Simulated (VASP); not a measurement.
# Relaxed cell of SrBi3: a test of cutoff and mesh

Aim: test the relaxed volume of SrBi3 against cutoff and mesh. The starting structure is a computed structure from the Materials Project. The first relaxation on each setting starts from this cell expanded by 3 % in volume.

Calculated with VASP 6.6.1; Kohn-Sham DFT with plane waves and PAW; PBEsol.

## (1) Set-up

It takes space group Pm-3m (No. 221, cubic). Conventional cell: a = 5.052 Å, b = 5.052 Å, c = 5.052 Å, α = 90.00°, β = 90.00°, γ = 90.00°. Nearest to Bi lie 8 Bi at 3.57 Å and 4 Sr at 3.57 Å. Nearest to Sr lie 12 Bi at 3.57 Å. Farther neighbours are not listed.

Coordinates:

```
Bi Sr
1.0
     5.05222    0.00000    0.00000
     0.00000    5.05222    0.00000
     0.00000    0.00000    5.05222
Bi Sr
3 1
Direct
  0.00000 0.50000 0.50000
  0.50000 0.00000 0.50000
  0.50000 0.50000 0.00000
  0.00000 0.00000 0.00000
```

## (2) Reference relaxation

This run starts from the cell of an earlier relaxation, which isn't shown; the restart sets up the plane waves anew.

The input, INCAR:

```
SYSTEM = SrBi3
PREC = Accurate
ENCUT = 450
EDIFF = 1E-06
NELM = 100
ISMEAR = 1
SIGMA = 0.15
LREAL = .FALSE.
ALGO = Normal
GGA = PS
NBANDS = 34
LORBIT = 11
LWAVE = .FALSE.
LCHARG = .FALSE.
KPAR = 8
IBRION = 2
NSW = 50
ISIF = 3
EDIFFG = -0.006
```

The input, POSCAR:

```
SrBi3
1.0
    4.9878879975      0.0000000000      0.0000000000
    0.0000000000      4.9878879975      0.0000000000
    0.0000000000      0.0000000000      4.9878879975
Bi Sr
3 1
Direct
    0.0000000000      0.5000000000      0.5000000000
    0.5000000000      0.0000000000      0.5000000000
    0.5000000000      0.5000000000      0.0000000000
    0.0000000000      0.0000000000      0.0000000000
```

The input, KPOINTS:

```
Automatic mesh
0
Gamma
8 8 8
0 0 0
```

Potentials, in the order of the species: Bi_d and Sr_sv (PBE family, release 64).

Launch:

```sh
$ mpirun -np 8 vasp_std
```

Log:

```text
[banner, memory and clock lines left out]
running    8 mpi-ranks, on    1 nodes
 distrk:  each k-point on    1 cores,    8 groups
 distr:  one band on    1 cores,    1 groups

 POSCAR found type information on POSCAR BiSr
 POSCAR found :  2 types and       4 ions
|                                                                             |
|           W    W    AA    RRRRR   N    N  II  N    N   GGGG   !!!           |
|           W    W   A  A   R    R  NN   N  II  NN   N  G    G  !!!           |
|           W    W  A    A  R    R  N N  N  II  N N  N  G       !!!           |
|           W WW W  AAAAAA  RRRRR   N  N N  II  N  N N  G  GGG   !            |
|           WW  WW  A    A  R   R   N   NN  II  N   NN  G    G                |
|           W    W  A    A  R    R  N    N  II  N    N   GGGG   !!!           |
|                                                                             |
|     For optimal performance we recommend to set                             |
|       NCORE = 2 up to number-of-cores-per-socket                            |
|     NCORE specifies how many cores store one orbital (NPAR=cpu/NCORE).      |
|     This setting can greatly improve the performance of VASP for DFT.       |
|     The default, NCORE=1 might be grossly inefficient on modern             |
|     multi-core architectures or massively parallel machines. Do your        |
|     Unfortunately you need to use the default for GW and RPA                |
|     calculations (for HF NCORE is supported but not extensively tested      |
|     yet).                                                                   |
|                                                                             |

|                                                                             |
|               ----> ADVICE to this user running VASP <----                  |
|                                                                             |
|     You enforced a specific xc type in the INCAR file but a different       |
|     [... a line on the potential file left out ...]
|     I HOPE YOU KNOW WHAT YOU ARE DOING!                                     |
|                                                                             |

 LDA part: xc-table for (Slater+PW92), standard interpolation
 POSCAR, INCAR and KPOINTS ok, starting setup
 FFT: planning ... GRIDC
 FFT: planning ... GRID_SOFT
 FFT: planning ... GRID
 WAVECAR not read
 entering main loop
       N       E                     dE             d eps       ncg     rms          rms(c)
DAV:   1     0.601202307190E+03    0.60120E+03   -0.26289E+04  2380   0.173E+03
DAV:   2     0.476715108224E+02   -0.55353E+03   -0.54486E+03  2396   0.486E+02
DAV:   3    -0.137295656800E+02   -0.61401E+02   -0.60655E+02  2890   0.181E+02
DAV:   4    -0.166914812949E+02   -0.29619E+01   -0.29537E+01  3552   0.387E+01
DAV:   5    -0.168430149754E+02   -0.15153E+00   -0.15144E+00  3824   0.666E+00    0.183E+01
DAV:   6    -0.167338490442E+02    0.10917E+00   -0.23156E-01  2902   0.359E+00    0.954E+00
DAV:   7    -0.167169491167E+02    0.16900E-01   -0.16547E-01  2944   0.280E+00    0.749E-01
DAV:   8    -0.167149418712E+02    0.20072E-02   -0.37392E-02  3340   0.141E+00    0.149E-01
DAV:   9    -0.167149556269E+02   -0.13756E-04   -0.20213E-03  3626   0.274E-01    0.928E-02
DAV:  10    -0.167149274317E+02    0.28195E-04   -0.23650E-04  3000   0.790E-02    0.423E-02
DAV:  11    -0.167149342482E+02   -0.68165E-05   -0.32757E-05  3416   0.506E-02    0.114E-02
DAV:  12    -0.167149339341E+02    0.31408E-06   -0.24830E-06  2248   0.117E-02
   1 F= -.16714934E+02 E0= -.16714005E+02  d E =-.167149E+02
 curvature:   0.00 expect dE= 0.000E+00 dE for cont linesearch  0.000E+00
 trial: gam= 0.00000 g(F)=  0.000E+00 g(S)=  0.456E-04 ort = 0.000E+00 (trialstep = 0.100E+01)
 search vector abs. value=  0.456E-04
 bond charge predicted
       N       E                     dE             d eps       ncg     rms          rms(c)
DAV:   1    -0.167159278486E+02   -0.99360E-03   -0.28350E-02  2810   0.188E+00    0.172E-01
DAV:   2    -0.167151033164E+02    0.82453E-03   -0.17455E-03  3088   0.459E-01    0.714E-02
DAV:   3    -0.167149295363E+02    0.17378E-03   -0.72006E-04  3352   0.282E-01    0.334E-02
DAV:   4    -0.167149308073E+02   -0.12710E-05   -0.38446E-05  3468   0.347E-02    0.248E-02
DAV:   5    -0.167149309741E+02   -0.16676E-06   -0.80500E-06  3732   0.235E-02
   2 F= -.16714931E+02 E0= -.16714000E+02  d E =0.296002E-05
 trial-energy change:    0.000003  1 .order   -0.000001   -0.000046    0.000044
 step:   0.5115(harm=  0.5115)  dis= 0.00000  next Energy=   -16.714946 (dE=-0.117E-04)
 bond charge predicted
       N       E                     dE             d eps       ncg     rms          rms(c)
DAV:   1    -0.167151714120E+02   -0.24060E-03   -0.65651E-03  2794   0.905E-01    0.834E-02
DAV:   2    -0.167149745122E+02    0.19690E-03   -0.41540E-04  3136   0.223E-01    0.346E-02
DAV:   3    -0.167149342723E+02    0.40240E-04   -0.16768E-04  3384   0.136E-01    0.159E-02
DAV:   4    -0.167149361106E+02   -0.18382E-05   -0.88739E-06  3120   0.163E-02    0.120E-02
DAV:   5    -0.167149380616E+02   -0.19511E-05   -0.16312E-06  2052   0.126E-02    0.422E-03
DAV:   6    -0.167149388820E+02   -0.82032E-06   -0.75448E-07  1458   0.865E-03
   3 F= -.16714939E+02 E0= -.16714009E+02  d E =-.494788E-05
 curvature:  -0.26 expect dE=-0.324E-06 dE for cont linesearch -0.324E-06
 trial: gam= 0.00000 g(F)=  0.316E-62 g(S)=  0.127E-05 ort =-0.760E-05 (trialstep = 0.902E+00)
 search vector abs. value=  0.127E-05
 reached required accuracy - stopping structural energy minimisation
```

It took 22 s on 8 MPI ranks of Intel Xeon 6975P-C (Granite Rapids), shared host; peak memory 2.3 GiB.

The logs omit lines about the potential files and the build; timing stands in the text.

From OUTCAR (step 2):

```text
ion  position               nearest neighbor table
   1  0.000  0.500  0.500-   2 3.53   3 3.53   4 3.53   3 3.53   4 3.53   2 3.53   4 3.53   4 3.53
                             2 3.53   3 3.53   3 3.53   2 3.53
   2  0.500  0.000  0.500-   1 3.53   3 3.53   4 3.53   3 3.53   4 3.53   1 3.53   3 3.53   3 3.53
                             1 3.53   4 3.53   4 3.53   1 3.53
   3  0.500  0.500  0.000-   1 3.53   2 3.53   4 3.53   1 3.53   2 3.53   2 3.53   4 3.53   2 3.53
                             1 3.53   4 3.53   1 3.53   4 3.53
   4  0.000  0.000  0.000-   1 3.53   2 3.53   3 3.53   1 3.53   2 3.53   1 3.53   3 3.53   1 3.53
                             2 3.53   3 3.53   2 3.53   3 3.53

  LATTYP: Found a simple cubic cell.
 ALAT       =     4.9878879975

 Subroutine GETGRP returns: Found 48 space group operations
 (whereof 48 operations were pure point group operations)

The static configuration has the point symmetry O_h .

 Found     35 irreducible k-points:

   k-points           NKPTS =     35   k-points in BZ     NKDIM =     35   number of bands    NBANDS=     34

   dimension x,y,z NGX =    36 NGY =   36 NGZ =   36
   dimension x,y,z NGXF=    72 NGYF=   72 NGZF=   72

   ENCUT  =  450.0 eV  33.07 Ry    5.75 a.u.   8.63  8.63  8.63*2*pi/ulx,y,z

   NELECT =      55.0000    total number of electrons

 k-points in reciprocal lattice and weights: Automatic mesh
   0.00000000  0.00000000  0.00000000       0.002
   0.12500000  0.00000000  0.00000000       0.012
   0.25000000  0.00000000  0.00000000       0.012
   0.37500000  0.00000000  0.00000000       0.012
   0.50000000  0.00000000  0.00000000       0.006
   0.12500000  0.12500000  0.00000000       0.023
   0.25000000  0.12500000  0.00000000       0.047
   0.37500000  0.12500000  0.00000000       0.047
   0.50000000  0.12500000  0.00000000       0.023
[...]
0.50000000  0.50000000  0.37500000       0.012
   0.50000000  0.50000000  0.50000000       0.002

 average (electrostatic) potential at core
       1-103.8686       2-103.8686       3-103.8686       4 -34.5606

 E-fermi :   6.6425

 k-point     1 :       0.0000    0.0000    0.0000
  band No.  band energies     occupation
    ...
     21      -2.8099      2.00000
     22      -2.8099      2.00000
     23       3.2096      2.00000
     24       3.2096      2.00000
     25       3.2096      2.00000
     26       7.1459     -0.00002
     27       7.1459     -0.00002
     28       7.1459     -0.00002
     29       8.1713     -0.00000
     30       8.7629     -0.00000
    ...

 k-point     2 :       0.1250    0.0000    0.0000
  band No.  band energies     occupation
    ...
     22      -2.7932      2.00000
     23       3.2701      2.00000
     24       3.2701      2.00000
     25       3.3674      2.00000
     26       6.5152      2.00274
     27       6.8437     -0.06733
     28       6.8437     -0.06733
     29       8.3723     -0.00000
     30       8.6919     -0.00000
     31       9.3308     -0.00000
    ...

 k-point     3 :       0.2500    0.0000    0.0000
  band No.  band energies     occupation
    ...
     24       3.4329      2.00000
     25       3.7926      2.00000
     26       5.6909      2.00000
     27       6.3035      2.00634
     28       6.3035      2.00634
     29       7.6637     -0.00000
     30       8.9682     -0.00000
     31       8.9682     -0.00000
     32       9.3642     -0.00000
     33       9.4720     -0.00000
    ...

  Total       -0.0059164     -0.0059164     -0.0059164      0.0000000      0.0000000     -0.0000000
  in kB       -0.0763360     -0.0763360     -0.0763360      0.0000000      0.0000000     -0.0000000
  external PRESSURE =      -0.0763360 kB  Pullay stress =       0.0000000 kB

  energy-cutoff  :      450.00
  volume of cell :      124.18
      direct lattice vectors                 reciprocal lattice vectors
     4.988979919 -0.000000000  0.000000000     0.200441777  0.000000000 -0.000000000
    -0.000000000  4.988979919 -0.000000000     0.000000000  0.200441777  0.000000000
     0.000000000 -0.000000000  4.988979919    -0.000000000  0.000000000  0.200441777

 POSITION                                       TOTAL-FORCE (eV/Angst)
 -----------------------------------------------------------------------------------
     -0.00000      2.49449      2.49449        -0.000000      0.000000      0.000000
      2.49449     -0.00000      2.49449         0.000000     -0.000000      0.000000
      2.49449      2.49449      0.00000         0.000000      0.000000      0.000000
      0.00000      0.00000      0.00000         0.000000      0.000000      0.000000
 -----------------------------------------------------------------------------------
    total drift:                                0.000000      0.000000      0.000000

  FREE ENERGIE OF THE ION-ELECTRON SYSTEM (eV)
  ---------------------------------------------------
  free  energy   TOTEN  =       -16.7149388820 eV

  energy  without entropy=      -16.7121485145  energy(sigma->0) =      -16.71400876

 reached required accuracy - stopping structural energy minimisation

 total charge
# of ion       s       p       d       tot
------------------------------------------
    1        1.526   1.364   9.909  12.800
    2        1.526   1.364   9.909  12.800
    3        1.526   1.364   9.909  12.800
    4        2.012   5.730   0.257   7.999
--------------------------------------------------
tot          6.591   9.822  29.984  46.397

[... 3 further parts left out ...]
```

CONTCAR:

```
SrBi3
   1.00000000000000
     4.9889799188474395   -0.0000000000000000    0.0000000000000000
    -0.0000000000000000    4.9889799188474395   -0.0000000000000000
     0.0000000000000000   -0.0000000000000000    4.9889799188474395
  Bi              Sr
     3     1
Direct
     0.0000000000000000    0.5000000000000000    0.5000000000000000
     0.5000000000000000    0.0000000000000000    0.5000000000000000
     0.5000000000000000    0.5000000000000000    0.0000000000000000
     0.0000000000000000    0.0000000000000000    0.0000000000000000
```

This run has no spin polarisation. Its electron count is odd, so without a moment it is a metal by construction. The PAW data sets were made with PBE, which is usual practice but a small mismatch for other functionals. The run keeps the 48 symmetry operations of its start, so it cannot find a distortion of lower symmetry.

The reference relaxation ends at 31.044 Å³ an atom.

## (3) Relaxation with a cutoff of 240 eV

Against step 2 the input has ENCUT = 240. This run starts from the cell of an earlier relaxation, which isn't shown; the restart sets up the plane waves anew.

INCAR, as its differences from that of step 2:

```diff
@@ -2,3 +2,3 @@
 PREC = Accurate
-ENCUT = 450
+ENCUT = 240
 EDIFF = 1E-06
```

The input, POSCAR:

```
SrBi3
1.0
    4.9797529055      0.0000000000      0.0000000000
    0.0000000000      4.9797529055      0.0000000000
    0.0000000000      0.0000000000      4.9797529055
Bi Sr
3 1
Direct
    0.0000000000      0.5000000000      0.5000000000
    0.5000000000      0.0000000000      0.5000000000
    0.5000000000      0.5000000000      0.0000000000
    0.0000000000      0.0000000000      0.0000000000
```

KPOINTS is that of step 2.

Launch:

```sh
$ mpirun -np 8 vasp_std
```

Log:

```text
[banner, memory and clock lines left out]
running    8 mpi-ranks, on    1 nodes
[...]
[... a notice as in an earlier step ...]

 [... a notice as in an earlier step ...]

 LDA part: xc-table for (Slater+PW92), standard interpolation
 POSCAR, INCAR and KPOINTS ok, starting setup
[...]
entering main loop
       N       E                     dE             d eps       ncg     rms          rms(c)
DAV:   1     0.450945657102E+03    0.45095E+03   -0.19284E+04  2404   0.110E+03
DAV:   2     0.182208247633E+02   -0.43272E+03   -0.42702E+03  2610   0.372E+02
DAV:   3    -0.155002113535E+02   -0.33721E+02   -0.33332E+02  2842   0.122E+02
DAV:   4    -0.168182519728E+02   -0.13180E+01   -0.13070E+01  3862   0.221E+01
[...]
DAV:  10    -0.167158989362E+02    0.25275E-04   -0.24141E-04  2982   0.806E-02    0.348E-02
DAV:  11    -0.167159107092E+02   -0.11773E-04   -0.26063E-05  3420   0.360E-02    0.118E-02
DAV:  12    -0.167159101106E+02    0.59863E-06   -0.43153E-06  2400   0.123E-02
[...]
DAV:   9    -0.167172953167E+02   -0.33591E-06   -0.10093E-06  1802   0.608E-03
   2 F= -.16717295E+02 E0= -.16716447E+02  d E =-.138521E-02
 trial-energy change:   -0.001385  1 .order   -0.001265   -0.014182    0.011652
 step:   0.5559(harm=  0.5490)  dis= 0.00000  next Energy=   -16.719872 (dE=-0.396E-02)
[...]
N       E                     dE             d eps       ncg     rms          rms(c)
DAV:   1    -0.167807341121E+02   -0.63439E-01   -0.17197E+00  2770   0.137E+01    0.137E+00
DAV:   2    -0.167304500505E+02    0.50284E-01   -0.10001E-01  2984   0.307E+00    0.560E-01
DAV:   3    -0.167195975467E+02    0.10853E-01   -0.43010E-02  3354   0.196E+00    0.310E-01
DAV:   4    -0.167197769432E+02   -0.17940E-03   -0.18594E-03  3396   0.217E-01    0.222E-01
DAV:   5    -0.167199334227E+02   -0.15648E-03   -0.80310E-04  3848   0.226E-01    0.380E-02
DAV:   6    -0.167199108950E+02    0.22528E-04   -0.11421E-04  2820   0.105E-01    0.773E-03
DAV:   7    -0.167199090223E+02    0.18726E-05   -0.60406E-06  2964   0.166E-02    0.320E-03
DAV:   8    -0.167199084091E+02    0.61325E-06   -0.54468E-07  1564   0.481E-03
   3 F= -.16719908E+02 E0= -.16719029E+02  d E =-.399830E-02
[...]
reached required accuracy - stopping structural energy minimisation
```

The job ended after 8.4 s (8 MPI ranks; peak memory 1.5 GiB; 62 s of CPU time).

OUTCAR, selected parts (step 3):

```text
  Total        0.0133426      0.0133426      0.0133426      0.0000000      0.0000000     -0.0000000
  in kB        0.1753101      0.1753101      0.1753101      0.0000000      0.0000000     -0.0000000
  external PRESSURE =       0.1753101 kB  Pullay stress =       0.0000000 kB

 POSITION                                       TOTAL-FORCE (eV/Angst)
 -----------------------------------------------------------------------------------
     -0.00000      2.47943      2.47943        -0.000000      0.000000      0.000000
      2.47943     -0.00000      2.47943         0.000000     -0.000000      0.000000
      2.47943      2.47943      0.00000         0.000000      0.000000      0.000000
      0.00000      0.00000      0.00000         0.000000      0.000000      0.000000
 -----------------------------------------------------------------------------------
    total drift:                                0.000000      0.000000      0.000000

  FREE ENERGIE OF THE ION-ELECTRON SYSTEM (eV)
  ---------------------------------------------------
  free  energy   TOTEN  =       -16.7199084091 eV

  energy  without entropy=      -16.7172716436  energy(sigma->0) =      -16.71902949

[... 2 parts as in an earlier step ...]

[... 2 further parts left out ...]
[key lines of the parts left out:]
E-fermi :   6.8374
```

With a cutoff of 240 eV the cell ends at 30.485 Å³ an atom, -1.80 % from the reference, and since the restart alone still moved it by -1.3 % it may not have settled.

[end of part 1 of 2]

[Lines on the potential files, build, host, timing and source positions are cut from VASP's logs without a mark.]

[Logs are printed without paths, hosts, clocks, repeated set-up lines and the standing remarks that a program may print on its own settings, such as how far it seeks lower states.]

[Hosts, paths, dates, database ids (printed as entryN), source tags and the programs' standing remarks are cut or masked in the printed files.]
